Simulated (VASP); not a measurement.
Here is the system:

```xyz
3
Lattice="0.0000 3.8157 3.8157 3.8157 0.0000 3.8157 3.8157 3.8157 0.0000" Properties=species:S:1:pos:R:3 pbc="T T T"
K      1.9079     1.9079     1.9079
K      5.7236     5.7236     5.7236
S      0.0000     0.0000     0.0000
```

Level of theory: RPBE GGA, VASP's PBE PAW potentials (set 64) (plane waves; VASP). Settings: 520 eV cut-off, 5×5×5 Γ-centred mesh, Gaussian smearing of 0.050 eV, potentials K_sv S.

**Question.** Give the energy at these volumes per atom, relative to the lowest: 34.78, 35.89, 37.00, 38.11, 39.22 Å³.

**Answer.** 7.5, 1.8, 0.0, 1.4, 5.7 meV/atom. A third-order Birch-Murnaghan fit gives B0 = 15.7 GPa and B0′ = 4.3.

Measured: a 7.391 Å (computed value off by +3.2 %), as given by Syrotyuk et al., Condensed Matter Physics (2015), arXiv:1510.06546. The calculation is for a static lattice, while the measured a holds thermal and zero-point effects, which are part of the difference.

The compound is K2S in the antifluorite structure. It was relaxed first, which changed the volume by +9 %.
